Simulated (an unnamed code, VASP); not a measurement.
**Cross-check of GaSn31O64 between VASP and the unnamed code**

One calculation is typed for both programs; each brings its own data sets. How far apart do they land? The cell is taken from a series of runs on this material, whose earlier steps may have relaxed, scaled, displaced or heated it; both programs get it as it stands.

Main program and level: unnamed code; plane waves, with VASP 6.6.1 beside it; PBEsol.

### 1. Set-up

The cell holds 96 atoms: 31 Sn, 64 O and 1 Ga. Its edges and angles: a = 11.498 Å, b = 11.498 Å, c = 13.485 Å, α = 54.1°, β = 54.1°, γ = 71.8°. It derives from SnO2 (SnO2 (P4_2/mnm)). Nearest the centre at fractional (0.500, 0.500, 0.347): O86 at 0.04 Å, Sn2 at 2.04 Å, Sn25 at 2.04 Å, Ga96 at 2.06 Å, O84 at 2.61 Å, O43 at 2.88 Å, O82 at 2.88 Å, O41 at 2.88 Å.

### 2. The unnamed code: single point, PBEsol

The unnamed code runs on its PAW soft_1 files.

A single point takes one fixed geometry, so differences don't come from the geometry; what else differs is listed under the comparison.

The input, input.yaml:

```yaml
crystal:
  checkpoint: "../q0_M1.semirelax.run"
  host: checkpoint
basis:
  ecutwfc: 420
  xc_grid: 2
hamiltonian:
  xc: pbesol
  pseudopotentials: { kind: paw, paw: { folder: soft_1 }, xc_functional: pbe }
kpoints:
  mp_grid: { grid: [1, 1, 1] }
magnetization:
  spin_polarized: true
  initial_magnetization: 1
  spin_locking: { lock_magnetization: hard }
scf:
  occupations: { method: fermi_dirac, width: 0.01 }
  max_iter: 80
output:
  forces: true
  charged_corrections:
    epsilon: [4.6, 4.6, 4.91]
    static_epsilon: [13.48, 13.48, 10.42]
    defect_position: [0.5, 0.5, 0.346864]
  eigenvalues: true
  eigenstates: { localisation: true }
  efg: {}
checkpoint:
  read: "../q0_M1.semirelax.run"
  write: "../q0_M1.semi.run"
  compress: false
  write_wavefunctions: false
  write_every: 100000
```

On the command line:

```sh
$ dft run input.yaml --threads 32 --pin off --max-ram 84787MiB --backend cuda --events-out ev --progress --plain --runs-dir out --max-vram 78GiB
```

Numbers of over 12 decimals in the logs are rounded to 6 here.

The log of the run:

```text
Warning: the atoms were moved onto the symmetric positions of the space group found under crystal.symmetry.tolerance 1.0e-5 (fractional; no operation is sought that the atoms, as they stand in a round, miss by more than twice it, and no atom is moved by as much as it), and the run uses the moved positions. Before a round's move an operation carried an atom to 5.36e-5 Å from where it should land, the largest such dist
Warning: checkpoint.read: the run can stay near the saved state's solution: 6 site(s) moved relative to the saved geometry (max |Δs| = 2.154e-6 fractional); the SCF starts from the saved state under `checkpoint.density_extrapolation: transplant`, in force with no word given; its orbitals are not used off its sites. A run without `checkpoint.read` takes nothing of the state. A lower free energy from it at the same pos
crystal.checkpoint: the structure is that of <dir>, a `relax` run, at its step 6: its result, under pbesol at a charge of 0 e; 96 atoms read, 0 with a starting moment; crystal.structure_sha256 for this input is
Sn: output.efg is read without spin–orbit coupling, which moves field gradients at and beside such atoms by some per cent and up to a factor of two; PAW files take it under magnetization.noncollinear and magnetization.spin_orbit
Engine: dft, aarch64-unknown-linux-gnu
Pseudopotentials: kind: paw
Pseudopotential: Sn, paw, valence charge 14, recommended cutoff 420 eV (normal), soft_1/Sn.paw
Pseudopotential: O, paw, valence charge 6, recommended cutoff 420 eV (normal), soft_1/O.paw
Pseudopotential: Ga, paw, valence charge 13, recommended cutoff 420 eV (normal), soft_1/Ga.paw
Functional definition: PBEsol
  exchange = pbesol_x
  correlation = pbesol_c
device memory: the entry about to start is reckoned to put 7.1 GiB on a device that reports 172.3 GiB free (of which the cap on the GPU budget leaves the run 78.0 GiB)
GPU FFT provider: cuFFT
GPU libraries: cuBLAS 13.8.1, cuFFT 12.4.0, cuSOLVER 12.3.2
GPU matrix products: emulated (plane waves: as basis.precision tells), large ones in fixed point in workspaces of 1.00 GiB
Crystal: 96 atoms, lattice volume = 1168.209 Å³
Basis set: ecut = 420 eV, 22821 PW (Γ), exchange–correlation on 160×160×192 points (8 copies of the dense FFT grid, shifted against one another)
Bands: 512, of which v1, the nominal top of the filled ones, is band 416 counted from 1 (415 counted from 0)
Symmetry: 2 space group operations
Space group: Cm (ITA 8), of the structure as read, at distance tolerance 1.1e-4 Å
Magnetic group: BNS 8.32 (UNI 39), of the structure as read, at distance tolerance 1.1e-4 Å
k-points: 1
Non-local potential: Sn, projectors of the file, l = 0: 2, l = 1: 2, l = 2: 2, l = 3: 1
Non-local potential: O, projectors of the file, l = 0: 2, l = 1: 2, l = 2: 1
Non-local potential: Ga, projectors of the file, l = 0: 2, l = 1: 2, l = 2: 3, l = 3: 1
PAW form: soft (Blöchl's): semilocal exchange-correlation on the pseudo side does not see the compensation charge
PAW frozen core: Sn, regenerated for the run's functional, and the local potential with it (the file was generated under x = pbe(κ = 0.804, μ = 0.219515), c = pbe(β = 0.066725))
PAW frozen core: O, regenerated for the run's functional, and the local potential with it (the file was generated under x = pbe(κ = 0.804, μ = 0.219515), c = pbe(β = 0.066725))
PAW frozen core: Ga, regenerated for the run's functional, and the local potential with it (the file was generated under x = pbe(κ = 0.804, μ = 0.219515), c = pbe(β = 0.066725))
PAW one-centre angular grid: Sn, 590 points (default); XC on 64 Gauss nodes
PAW one-centre angular grid: O, 110 points (default); XC on 64 Gauss nodes
PAW one-centre angular grid: Ga, 590 points (default); XC on 64 Gauss nodes
Initial density: read from a saved state, or passed on in memory by an earlier SCF of this step, an earlier step, the calling program or the single point that the run made first, carried with its atoms to this geometry
Starting moments: Σ|m| = 1 μB on 96 of 96 sites; this step starts from the density that it was given
Initial wavefunctions: pseudopotential atomic-orbital guess
GPU buffer pool allocated for 614400 grid points (all kernels)
GPU transforms: local potential and band sums: pruned to the plane-wave sphere, on 80×80×90
Functional: x = pbesol(κ = 0.804, μ = 0.123457), c = pbesol(β = 0.046)
iter 1 solved again at ethr=3.12e-8 eV; its pass at ethr=3.10e-3 eV (dr2=2.59e-4 eV) is discarded
SCF iter   1: F=—  HF=-224082.466003 eV  |Δ(HF+E_count)|=         —  Δρ=1.11e-6 (↑9.01e-7 ↓1.11e-6)  dr2=4.19e-8  dr2_m=7.56e-10  M=1.000 μB ∫|m|=1.162 μB  Hψ=8796
preconditioner: auto → Resta (q_TF=auto, 2.578 Å⁻¹)  ε∞=3.6  [insulator: Δε(μ)=0.372 eV  Ē_g=19.271 eV  σ=0.010 eV  W_gap=1.00  n_scr=352 (ndim 8)  ℏωp=31.3 eV  f_vac=0.025  D(μ)=0.00/eV (n_scr^D=0)  ε∞_Penn≈3.6]
spin=Collinear: Resta preconditioning applied to the charge; magnetization (m = ρ↑ − ρ↓) channel mixes plain (no charge-response kernel on spin).
SCF iter   2: F=-224082.466003 eV  HF=-224082.466003 eV  |Δ(HF+E_count)|=   1.93e-7  Δρ=4.46e-7 (↑4.46e-7 ↓4.27e-7)  dr2=5.68e-9  dr2_m=2.11e-10  M=1.000 μB ∫|m|=1.162 μB  Hψ=4837
SCF 1 converged in 2 iterations: F = -224082.466003 eV  dr2 = 5.68e-9
  greatest PAW one-centre occupation: 0.998 electrons in one spin orbital (limit 2), on the Ga atom at site 86 (counted from 0), in its partial waves of l = 2
SCF converged after 2 iterations
Magnetization: 1.0000 μB (416.0000 up, 415.0000 down)
Absolute magnetization: 1.1616 μB (∫|ρ↑−ρ↓|, with the PAW one-centre terms)
Spin contamination: 0.0004 ħ² per cell (⟨S²⟩ above its minimum at these occupations)
Per-site moments (μB) at R_I (Å): [(-0.000343864, 0.851675), (-0.000574877, 0.850028), (-0.000296987, 0.853891), (-0.000392618, 0.854277), (0.014667, 0.854277), (0.011135, 0.854423), (0.014658, 0.854280), (0.011137, 0.854426), (0.00758992, 0.85
Free energy (F): -224082.466003 eV
Harris-Foulkes:  -224082.466003 eV  (|F-HF|=3.38e-9)
Internal energy: -224082.466003 eV  (E = F + TS)
E sigma→0 (E₀):  -224082.466003 eV
Fermi energy:    9.041497 (↑ 9.479597, ↓ 8.890669) eV
--- Per-component energies (eV) ---
  E_band       = -2168.422668
  E_kinetic    = 16172.534792
  E_local      = -51706.960771  (includes V_loc(G=0)·N_el)
  E_nonlocal   = 7863.085443
  E_hartree    = 23622.178455
  E_xc         = -8413.128498
  E_vxc        = -8316.433315  (∫ρ·V_xc dr)
  E_paw        = -145331.779413  (= ΣΔE_a)
  E_vpaw       = -13425.065378  (= ΣTr[D̂ρ^β])
  E_aug_tail   = 0.061794  (compensation charges beyond the density's cutoff)
  E_ewald      = -66300.409239
  E_core_change = 11.951431  (= ΣΔE_core)
  E_smearing   = -0.000000  (= −TS)
  E_closure    = 0.000000  (closes the sum)
  Σ components = -224082.466003   (vs F -224082.466003, Δ=0.00e0)
--- Forces (eV/Å), atoms counted from 1 ---
  atom   1  Sn     0.01198032     0.01210690    -0.00239432
  atom   2  Sn    -0.00845948    -0.00854217     0.00968538
  atom   3  Sn    -0.00034365    -0.00007913     0.00000000
  atom   4  Sn    -0.00540725    -0.00538679    -0.00373319
  atom   5  O      0.00121756     0.00196709     0.00490377
  atom   6  O     -0.00110774     0.00503386     0.00059096
  [... 90 more lines of this table ...]
  max |Σ_I F_I| component: 3.01e-5 eV/Å
--- PAW observables at the nuclei: V_zz in 10²¹ V/m², potentials from the cell's mean, atoms counted from 1 ---
  atom   1  Sn V_zz =    +5.874965   η = 0.8012   by run symmetry: allowed
            electrostatic potential = -8174.142298 V   contact ρ = 1309565.395568 e/Å³   contact ρ_s (e/Å³): all electrons -0.088723, valence -0.087477
  atom   2  Sn V_zz =    -5.858088   η = 0.7103   by run symmetry: allowed
            electrostatic potential = -8174.202036 V   contact ρ = 1309566.773777 e/Å³   contact ρ_s (e/Å³): all electrons -0.167602, valence -0.165178
  atom   3  Sn V_zz =    +6.014125   η = 0.8330   by run symmetry: allowed
            electrostatic potential = -8174.141789 V   contact ρ = 1309566.116847 e/Å³   contact ρ_s (e/Å³): all electrons -0.075192, valence -0.074135
  [... 186 more lines of this table ...]
--- Band table (eV) ---
  k-point 0 ↑: bands = ["-12.0191", "-11.9869", "-11.9661", "-11.9228", "-11.8856", "-11.8220", "-11.7918", "-11.7809", "-11.7713", "-11.7687", "-11.7670", "-11.7609", "-11.7556", "-11.7389", "-11.732
  k-point 0 ↓: bands = ["-12.0157", "-11.9839", "-11.9627", "-11.9192", "-11.8822", "-11.8194", "-11.7894", "-11.7781", "-11.7684", "-11.7655", "-11.7641", "-11.7576", "-11.7529", "-11.7354", "-11.729
```

Run time: 5.6 s. Hardware: 1 × NVIDIA GB200 (shared by up to 2 runs) with 32 threads of Arm Neoverse V2, shared host; peak memory 1.7 GiB.

### 3. VASP: single point, PBEsol

The same cell, functional, mesh and smearing now go to VASP, with its own data sets.

Lines of VASP's logs that name or quote its potential files are left out.

The input, INCAR:

```
SYSTEM = GaSn31O64
PREC = Accurate
ENCUT = 520
EDIFF = 1E-06
NELM = 200
ISMEAR = -1
SIGMA = 0.01
LREAL = Auto
ALGO = Normal
GGA = PS
NBANDS = 488
ISPIN = 2
MAGMOM = -0 -0 -0 -0 -0 -0 -0 -0 -0 -0 -0 -0 -0 -0 -0 -0 -0 -0 -0 -0 -0 -0 -0 -0 -0 -0 -0 -0 -0 -0 -0 0.02 0.01 0.02 0.01 0.01 0.01 0.01 0.01 0.01 0.04 0.01 0.04 0.01 0.01 0.01 0.01 0.01 0.01 0.01 0.01 0.01 0.02 0.01 0.01 0.01 0.01 0.01 0.01 0.01 0.01 0.01 0.02 0.01 0.01 0.01 0.01 0.01 0.02 0.01 0.01 0.01 0.01 0.01 0.01 0.01 0.01 0.01 0.02 0.04 0.01 0.04 0.01 0.01 0.01 0.06 0.01 0.01 0.02 0.01 0.02 0.06 0.01 0.01 0.01 -0
LORBIT = 11
LWAVE = .FALSE.
LCHARG = .FALSE.
ISIF = 2
NUPDOWN = 1
LASPH = .TRUE.
GGA_COMPAT = .FALSE.
NCORE = 2
```

The input, POSCAR:

```
GaSn31O64
1.0
    0.0000000000      9.5356236445      6.4238053132
    9.5356236445      0.0000000000      6.4238053132
    9.5356236445      9.5356236445      0.0000000000
Sn O Ga
31 64 1
Direct
    0.1253400000      0.1256800000      0.1242650000
    0.3762750000      0.3766150000      0.3758500000
[... 2 atom lines left out ...]
    0.1253850000      0.1257200000      0.6240550000
[... 2 atom lines left out ...]
    0.2541900000      0.2545400000      0.7454050000
[... 1 atom line left out ...]
    0.3768600000      0.8719750000      0.3752950000
    0.9998450000      0.5002350000      0.9996700000
    0.2495400000      0.7505900000      0.2496000000
    0.1281550000      0.6232700000      0.6240000000
[... 1 atom line left out ...]
    0.9999450000      0.5002350000      0.4996200000
[... 2 atom lines left out ...]
    0.8716450000      0.3771950000      0.3752950000
    0.4998950000      0.0001850000      0.9996700000
    0.7502500000      0.2498800000      0.2496000000
    0.6229350000      0.1284850000      0.6240050000
[... 1 atom line left out ...]
    0.4998950000      0.0002850000      0.4996200000
[... 1 atom line left out ...]
    0.6235150000      0.6238550000      0.1286100000
[... 1 atom line left out ...]
    0.4998950000      0.5002350000      0.9997050000
    0.7455900000      0.7459400000      0.2540050000
[... 1 atom line left out ...]
    0.8744100000      0.8747450000      0.8750300000
[... 6 atom lines left out ...]
    0.2510650000      0.2514000000      0.4023350000
[... 3 atom lines left out ...]
    0.2846500000      0.4750700000      0.6199000000
[... 1 atom line left out ...]
    0.4747250000      0.2849750000      0.6199100000
[... 3 atom lines left out ...]
    0.2500650000      0.2504100000      0.5963600000
[... 2 atom lines left out ...]
    0.2214350000      0.5291050000      0.3741550000
    0.4710250000      0.7786950000      0.1245650000
    0.9990650000      0.5005650000      0.1531800000
    0.2474450000      0.7526850000      0.4024850000
[... 1 atom line left out ...]
    0.2492800000      0.7508500000      0.0962500000
[... 4 atom lines left out ...]
    0.0007250000      0.4999000000      0.6526850000
[... 2 atom lines left out ...]
    0.2475950000      0.7525350000      0.5967850000
    0.5287700000      0.2217750000      0.3741600000
    0.7783550000      0.4713600000      0.1245750000
    0.7216000000      0.0281450000      0.3746000000
    0.9719850000      0.2785300000      0.1242150000
    0.5002300000      0.9994050000      0.1531800000
    0.7523500000      0.2477800000      0.4024900000
[... 1 atom line left out ...]
    0.7505050000      0.2496250000      0.0962450000
[... 4 atom lines left out ...]
    0.4995650000      0.0010650000      0.6526800000
[... 2 atom lines left out ...]
    0.7521950000      0.2479350000      0.5967750000
    0.5250600000      0.7154800000      0.3794900000
[... 1 atom line left out ...]
    0.7151550000      0.5254050000      0.3794800000
[... 1 atom line left out ...]
    0.4998950000      0.5002350000      0.1533950000
[... 1 atom line left out ...]
    0.4998850000      0.5002450000      0.3496350000
    0.7497200000      0.7500650000      0.0967050000
[... 4 atom lines left out ...]
    0.4999100000      0.5002200000      0.6498000000
    0.7487300000      0.7490650000      0.9046700000
[... 2 atom lines left out ...]
    0.4998900000      0.5002400000      0.4997100000
```

The input, KPOINTS:

```
Automatic mesh
0
Gamma
1 1 1
0 0 0
```

The projector-augmented-wave data sets are Sn_d, O and Ga_d (PBE family, release 64).

On the command line:

```sh
$ mpirun -np 8 vasp_gam
```

The log of the run:

```text
[banner, memory and clock lines left out]
running    8 mpi-ranks, on    1 nodes
[...]
|                                                                             |
|               ----> ADVICE to this user running VASP <----                  |
|                                                                             |
|     You enforced a specific xc type in the INCAR file but a different       |
|     [... a line on the potential file left out ...]
|     I HOPE YOU KNOW WHAT YOU ARE DOING!                                     |
|                                                                             |

 LDA part: xc-table for (Slater+PW92), standard interpolation
 POSCAR, INCAR and KPOINTS ok, starting setup
[...]
entering main loop
       N       E                     dE             d eps       ncg     rms          rms(c)
DAV:   1     0.246103653258E+05    0.24610E+05   -0.31050E+05  1968   0.311E+03
DAV:   2     0.605956691164E+04   -0.18551E+05   -0.17772E+05  1952   0.956E+02
DAV:   3     0.227636504515E+03   -0.58319E+04   -0.54219E+04  2256   0.387E+02
DAV:   4    -0.660108345189E+03   -0.88774E+03   -0.86427E+03  2240   0.164E+02
[...]
DAV:  15    -0.631268180007E+03   -0.55297E-05   -0.21782E-05  2696   0.185E-02    0.727E-03
DAV:  16    -0.631268181446E+03   -0.14394E-05   -0.51913E-06  1944   0.904E-03    0.460E-03
DAV:  17    -0.631268180696E+03    0.75030E-06   -0.20944E-06  1328   0.494E-03
   1 F= -.63126818E+03 E0= -.63126818E+03  d E =-.286008E-08  mag=     1.0000
```

OUTCAR, selected parts (step 3):

```text
  FREE ENERGIE OF THE ION-ELECTRON SYSTEM (eV)
  ---------------------------------------------------
  free  energy   TOTEN  =      -631.2681806960 eV

  energy  without entropy=     -631.2681806931  energy(sigma->0) =     -631.26818069

 magnetization (x)
# of ion       s       p       d       tot
------------------------------------------
    1       -0.000  -0.001  -0.000  -0.001
    2       -0.001  -0.001  -0.000  -0.002
    3       -0.000  -0.001  -0.000  -0.001
    4       -0.000  -0.001  -0.000  -0.002
    5       -0.000  -0.001  -0.000  -0.001
    6       -0.001  -0.001  -0.000  -0.002
    7       -0.000  -0.001  -0.000  -0.002
    8       -0.001  -0.002  -0.001  -0.003
    9       -0.000  -0.001  -0.000  -0.001
   10       -0.001  -0.001  -0.001  -0.002
   11       -0.000  -0.001  -0.000  -0.001
   12       -0.000  -0.001  -0.000  -0.001
   13       -0.001  -0.001  -0.001  -0.002
[...]
--------------------------------------------------
tot         -0.006   0.857  -0.012   0.839
```

The run ends at a pressure of -0.38 GPa, with forces up to 0.059 eV/Å.

### 4. Differences

Known differences besides the potentials themselves: VASP starts from the moments at which the unnamed code ended; the cutoff is 420 eV in the unnamed code and 520 eV in VASP (PREC = Accurate, projectors in real space); the unnamed code makes its cores anew for this functional, VASP keeps those of its PBE data sets; site moments are counted in spheres of each program's own size. Total energies have different zeros and are not compared.

Both answers:

| quantity | unnamed code | VASP | difference |
| --- | --- | --- | --- |
| total moment, fixed by the input (μB) | 1.00 | 1.00 | 0.00 |
| moment on O86 (μB) | 0.06 | 0.05 | 0.00 |
| moment on O92 (μB) | 0.06 | 0.05 | 0.00 |

The largest component of a force difference here is 38 meV/Å.

### 5. Summary of results

```
difference in moment on O86 (single point, PBEsol) : 0.0040 μB
r.m.s. force difference (single point, PBEsol)     : 10 meV/Å
```

What this shows: The r.m.s. force difference is 10 meV/Å (single point, PBEsol), within the 12 meV/Å picked in this series as the mark of a large difference. Such differences can come from data sets, numerical settings and the points named under the comparisons, not from the functional's error against experiment.

[Lines on the potential files, build, host, timing and source positions are cut from VASP's logs without a mark.]

[Logs are printed without paths, hosts, clocks, repeated set-up lines and the standing remarks that a program may print on its own settings, such as how far it seeks lower states.]

[Hosts, paths, dates, database ids (printed as entryN), source tags and the programs' standing remarks are cut or masked in the printed files.]

[VASP runs that did not converge can be left out without a line of their own.]
